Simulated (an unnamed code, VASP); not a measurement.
# Cross-check of TiPt between VASP and the unnamed code, part 2 of 2

Wanted: the spread between two codes on one cell, functional and k mesh. Of the first pair: The two relaxations start from unlike cells of this crystal (the structure described is the unnamed code's start), so only their ends are compared.

VASP 6.6.1 and the unnamed code.

So far: The structure; VASP: relaxation of cell and atoms, PBEsol, pair 1; the unnamed code: relaxation of cell and atoms, PBEsol, pair 1; Side by side.

## 5. VASP: relaxation of cell and atoms, PBEsol, pair 2

Level of this step: PBEsol; plane waves and PAW (Ti_sv, Pt) (VASP).

The relaxed volume is the usual yardstick between codes: in a stiff, nearly cubic crystal its relative difference is about their pressure difference at one cell divided by the bulk modulus. This pair takes another cell of the material, with 8 atoms against 4 for the pair before.

File INCAR:

```
SYSTEM = TiPt
PREC = Accurate
ENCUT = 500
EDIFF = 1E-07
NELM = 120
ISMEAR = 1
SIGMA = 0.2
LREAL = .FALSE.
ALGO = Normal
GGA = PS
NBANDS = 54
LASPH = .TRUE.
LORBIT = 11
LWAVE = .FALSE.
LCHARG = .FALSE.
ISIF = 3
IBRION = 2
NSW = 80
EDIFFG = -0.005
GGA_COMPAT = .FALSE.
NELMIN = 4
KPAR = 2
```

File POSCAR:

```
TiPt
1.0
   -3.1398320000      0.0000000000      3.1398320000
   -3.1398320000      3.1398320000      0.0000000000
   -6.2796630000     -3.1398320000     -3.1398320000
Ti Pt
4 4
Direct
    0.8851133372      0.8851133372      0.3446597798
    0.6249999701      0.6249999701      0.1249998809
    0.3648866031      0.3648866031      0.9053399819
    0.1249999701      0.1249999701      0.6249998809
    0.4918479576      0.4918479576      0.5244559186
    0.2418479642      0.2418479642      0.2744558987
    0.0081519761      0.0081519761      0.9755438630
    0.7581519827      0.7581519827      0.7255438431
```

File KPOINTS:

```
Automatic mesh
0
Gamma
10 10 10
0 0 0
```

Potentials, in the order of the species: Ti_sv and Pt (PBE family, release 64).

Run with:

```
$ mpirun -np 2 vasp_std
```

Numbers of over 12 decimals in the logs are rounded to 6 here.

Log:

```text
[banner, memory and clock lines left out]
running    2 mpi-ranks, on    1 nodes
[...]
[... a notice as in an earlier step ...]

 LDA part: xc-table for (Slater+PW92), standard interpolation
 POSCAR, INCAR and KPOINTS ok, starting setup
[...]
entering main loop
       N       E                     dE             d eps       ncg     rms          rms(c)
DAV:   1     0.111771825747E+04    0.11177E+04   -0.41443E+04 12584   0.186E+03
DAV:   2     0.824118336251E+02   -0.10353E+04   -0.10041E+04 12582   0.556E+02
DAV:   3    -0.606767487035E+02   -0.14309E+03   -0.13775E+03 19336   0.175E+02
DAV:   4    -0.752729965811E+02   -0.14596E+02   -0.14404E+02 18832   0.523E+01
[...]
DAV:  18    -0.677437009041E+02   -0.13730E-06   -0.80075E-07 15656   0.577E-03    0.818E-04
DAV:  19    -0.677437007204E+02    0.18363E-06   -0.54523E-08  8322   0.188E-03    0.362E-04
DAV:  20    -0.677437007320E+02   -0.11541E-07   -0.17835E-08  8166   0.849E-04
   1 F= -.67743701E+02 E0= -.67745060E+02  d E =-.677437E+02
[... from here on, the cycles between the ionic steps are left out ...]
   2 F= -.67787371E+02 E0= -.67789018E+02  d E =-.436699E-01
  10 F= -.67826224E+02 E0= -.67828502E+02  d E =-.630351E-03
  11 F= -.67826480E+02 E0= -.67828801E+02  d E =-.885457E-03
  12 F= -.67826616E+02 E0= -.67828914E+02  d E =-.136321E-03
  13 F= -.67826667E+02 E0= -.67828931E+02  d E =-.187254E-03
  14 F= -.67826669E+02 E0= -.67828939E+02  d E =-.189810E-03
  15 F= -.67826724E+02 E0= -.67828939E+02  d E =-.544047E-04
  16 F= -.67826725E+02 E0= -.67828931E+02  d E =-.553305E-04
  17 F= -.67826750E+02 E0= -.67828927E+02  d E =-.248145E-04
  18 F= -.67826750E+02 E0= -.67828932E+02  d E =-.254834E-04
[...]
reached required accuracy - stopping structural energy minimisation
```

OUTCAR, selected parts (step 5):

```text
  Total       -0.0106912     -0.0106912     -0.0106912      0.0058656      0.0058656      0.0058656
  in kB       -0.1383382     -0.1383382     -0.1383382      0.0758978      0.0758978      0.0758978
  external PRESSURE =      -0.1383382 kB  Pullay stress =       0.0000000 kB

 POSITION                                       TOTAL-FORCE (eV/Angst)
 -----------------------------------------------------------------------------------
     -7.68122      1.66420      1.66420        -0.002874     -0.002874     -0.002874
     -4.68518      1.54511      1.54511        -0.000000      0.000000      0.000000
     -8.01911     -1.78883     -1.78883         0.002874      0.002874      0.002874
     -4.73502     -1.61988     -1.61988        -0.000000      0.000000      0.000000
     -6.35617     -0.12589     -0.12589        -0.002706     -0.002706     -0.002706
     -3.30063     -0.18548     -0.18548        -0.002053     -0.002053     -0.002053
     -6.16942     -3.05428     -3.05428         0.002053      0.002053      0.002053
     -9.34416      0.00126      0.00126         0.002706      0.002706      0.002706
 -----------------------------------------------------------------------------------
    total drift:                               -0.003141      0.000292      0.000292

  FREE ENERGIE OF THE ION-ELECTRON SYSTEM (eV)
  ---------------------------------------------------
  free  energy   TOTEN  =       -67.8267502266 eV

  energy  without entropy=      -67.8332956104  energy(sigma->0) =      -67.82893202

[... 1 part as in an earlier step ...]

[... 3 further parts left out ...]
[key lines of the parts left out:]
E-fermi :  10.5780
```

The run keeps the 12 symmetry operations of its start, so it cannot find a distortion of lower symmetry.

## 6. The unnamed code: relaxation of cell and atoms, PBEsol, pair 2

The same cell, functional, mesh and smearing now go to the unnamed code, which takes its cutoff from its data sets.

The cell is taken from a series of runs on this material, whose earlier steps may have relaxed, scaled, displaced or heated it; both programs get it as it stands.

File input.yaml:

```yaml
crystal:
  lattice:
    - [-3.1398317154, 0.0, 3.1398317154]
    - [-3.1398317154, 3.1398317154, 0.0]
    - [-6.2796634308, -3.1398317154, -3.1398317154]
  atoms:
    - { symbol: Ti, position: [0.8851133652, 0.8851133652, 0.3446599044] }
    - { symbol: Ti, position: [0.625, 0.625, 0.125] }
    - { symbol: Ti, position: [0.3648866348, 0.3648866348, 0.9053400956] }
    - { symbol: Ti, position: [0.125, 0.125, 0.625] }
    - { symbol: Pt, position: [0.4918480097, 0.4918480097, 0.524455971] }
    - { symbol: Pt, position: [0.2418480097, 0.2418480097, 0.274455971] }
    - { symbol: Pt, position: [0.0081519903, 0.0081519903, 0.975544029] }
    - { symbol: Pt, position: [0.7581519903, 0.7581519903, 0.725544029] }
kpoints:
  mp_grid: { grid: [10, 10, 10] }
hamiltonian:
  xc: pbesol
  pseudopotentials: { kind: paw, paw: { folder: soft_1 }, xc_functional: pbe }
scf:
  occupations: { method: methfessel_paxton, width: 0.2 }
output:
  forces: true
  stress: true
  eigenvalues: true
relax:
  adjacent_minimum: "off"
  f_tol: 0.002
  max_steps: 120
  cell: { stress_tol: 0.03 }
```

Run with:

```
$ dft run input.yaml --threads 4 --pin off --max-ram 10240MiB --backend cpu --events-out ev --progress --plain --runs-dir out
```

Log:

```text
[...]
Crystal: 8 atoms, lattice volume = 123.817 Å³
Basis set: ecut = 420 eV, 2437 PW (Γ), exchange–correlation on 60×60×108 points (8 copies of the dense FFT grid, shifted against one another)
Bands: 72, of which v1, the nominal top of the filled ones, is band 60 counted from 1 (59 counted from 0)
Symmetry: 12 space group operations
[...]
k-points: 116 of 1000
[...]
atoms:
    - { symbol: Ti, position: [0.886355, 0.886355, 0.340936] }
    - { symbol: Ti, position: [0.625000, 0.625000, 0.125000] }
    - { symbol: Ti, position: [0.363645, 0.363645, 0.909064] }
    - { symbol: Ti, position: [0.125000, 0.125000, 0.625000] }
    - { symbol: Pt, position: [0.494027, 0.494027, 0.517920] }
    - { symbol: Pt, position: [0.237331, 0.237331, 0.288006] }
    - { symbol: Pt, position: [0.012669, 0.012669, 0.961994] }
    - { symbol: Pt, position: [0.755973, 0.755973, 0.732080] }
[key lines of the parts left out:]
SCF converged after 5 iterations
Free energy (F): -59443.779090 eV
Fermi energy:    19.222692 eV
P = ⅓ Tr σ = 0.0117 GPa (0.117 kbar)
```

Elapsed: 1.8 min, on 4 threads of Arm Neoverse V2, shared host; peak memory 1 GiB.

## 7. Comparison

What differs besides the data sets and the points named for the pairs above, as far as they apply: the data sets hold 120 valence electrons in the unnamed code (on its PAW soft_1 files) and 88 in VASP. Total energies have different zeros and are not compared.

The two programs side by side:

| quantity | unnamed code | VASP | difference |
| --- | --- | --- | --- |
| volume (Å³) | 123.89 | 123.82 | +0.06 % |
| edge a after relaxation, in the typed setting (Å) | 4.406 | 4.405 | +0.01 % |
| edge c after relaxation, in the typed setting (Å) | 7.796 | 7.793 | +0.04 % |

## 8. What came out

```yaml
difference_in_volume_relaxation_of_cell_and_atoms_pbesol_pair_1: 0.096 %
difference_in_volume_relaxation_of_cell_and_atoms_pbesol_pair_2: 0.059 %
```

The difference in volume is 0.096 % (relaxation of cell and atoms, PBEsol, pair 1), within the 1.2 % picked in this series as the mark of a large difference, as far as the stopping tolerances let one tell. The data sets hold unlike numbers of valence electrons (60 in the unnamed code and 44 in VASP and 120 in the unnamed code and 88 in VASP), so part of the differences may come from the potentials. Such differences can come from data sets, numerical settings and the points named under the comparisons, not from the functional's error against experiment.

[Lines on the potential files, build, host, timing and source positions are cut from VASP's logs without a mark.]

[Logs are printed without paths, hosts, clocks, repeated set-up lines and the standing remarks that a program may print on its own settings, such as how far it seeks lower states.]

[Hosts, paths, dates, database ids (printed as entryN), source tags and the programs' standing remarks are cut or masked in the printed files.]

[VASP runs that did not converge can be left out without a line of their own.]
